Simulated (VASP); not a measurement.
# A VASP 6.6.1 single-point calculation on RbMgF3

INCAR

```
GGA = PE
IBRION = -1
ENCUT = 520
PREC = Accurate
LCHARG = .FALSE.
LREAL = .FALSE.
NBANDS = 24
LMAXMIX = 4
LWAVE = .FALSE.
EDIFF = 1E-7
ISMEAR = -1
ISIF = 2
LASPH = .TRUE.
SIGMA = 0.02
NSW = 0
NELM = 120
```

KPOINTS

```
KPOINTS created by Atomic Simulation Environment
0
Gamma
6 6 6
0 0 0
```

POSCAR

```
Rb Mg F
 1.0000000000000000
     4.0265010891999999    0.0000000000000000    0.0000000000000000
     0.0000000000000000    4.0265010891999999    0.0000000000000000
     0.0000000000000000    0.0000000000000000    4.0593820841000001
 Rb  Mg  F
   1   1   3
Cartesian
  0.0000000000000000  0.0000000000000000  0.0000000000000000
  2.0132505446000000  2.0132505446000000  2.0296910420500001
  0.0000000000000000  2.0132505446000000  2.0296910420500001
  2.0132505446000000  0.0000000000000000  2.0296910420500001
  2.0132505446000000  2.0132505446000000  0.0000000000000000
```

The recommended PBE PAW datasets give the neutral cell 32 valence electrons.

Command

```
mpirun -np 1 vasp_std
```

Predict the outcome of this run.

It converged. Results: gap between bands v and c on the k mesh 7.44 eV; least direct gap on the k mesh 7.61 eV; pressure 4.8 GPa. Band v is the last that the valence electrons fill when counted band by band, and c is the next.

OSZICAR

```
N       E                     dE             d eps       ncg     rms          rms(c)
DAV:   1     0.179658520181E+03    0.17966E+03   -0.17536E+04  1920   0.128E+03
DAV:   2    -0.175472529150E+02   -0.19721E+03   -0.18957E+03  2544   0.285E+02
DAV:   3    -0.261341695357E+02   -0.85869E+01   -0.85560E+01  2512   0.567E+01
DAV:   4    -0.263417414515E+02   -0.20757E+00   -0.20756E+00  2584   0.748E+00
DAV:   5    -0.263437280990E+02   -0.19866E-02   -0.19866E-02  2560   0.590E-01    0.939E+00
DAV:   6    -0.240392640181E+02    0.23045E+01   -0.69397E+00  2328   0.229E+01    0.492E+00
DAV:   7    -0.240628271611E+02   -0.23563E-01   -0.55367E-01  2120   0.428E+00    0.248E+00
DAV:   8    -0.240619607809E+02    0.86638E-03   -0.60289E-02  2416   0.217E+00    0.667E-01
DAV:   9    -0.240624705226E+02   -0.50974E-03   -0.13617E-02  2328   0.886E-01    0.134E-01
DAV:  10    -0.240629057686E+02   -0.43525E-03   -0.10081E-03  2288   0.213E-01    0.321E-02
DAV:  11    -0.240629175556E+02   -0.11787E-04   -0.40360E-05  2632   0.434E-02    0.233E-02
DAV:  12    -0.240629200958E+02   -0.25403E-05   -0.59843E-06  2192   0.195E-02    0.387E-03
DAV:  13    -0.240629207635E+02   -0.66767E-06   -0.85221E-07  2384   0.692E-03    0.169E-03
DAV:  14    -0.240629207304E+02    0.33059E-07   -0.55013E-08  1592   0.195E-03
   1 F= -.24062921E+02 E0= -.24062921E+02  d E =-.447446E-12
```

On sound settings PBE gives a gap of 7.44 eV on its mesh and a pressure of 4.8 GPa for the intended cell.

The VASP run behind this (5 atoms in its input) took 54 s of wall time on one MPI rank of Intel Xeon Platinum 8488C. The host was shared with other jobs.
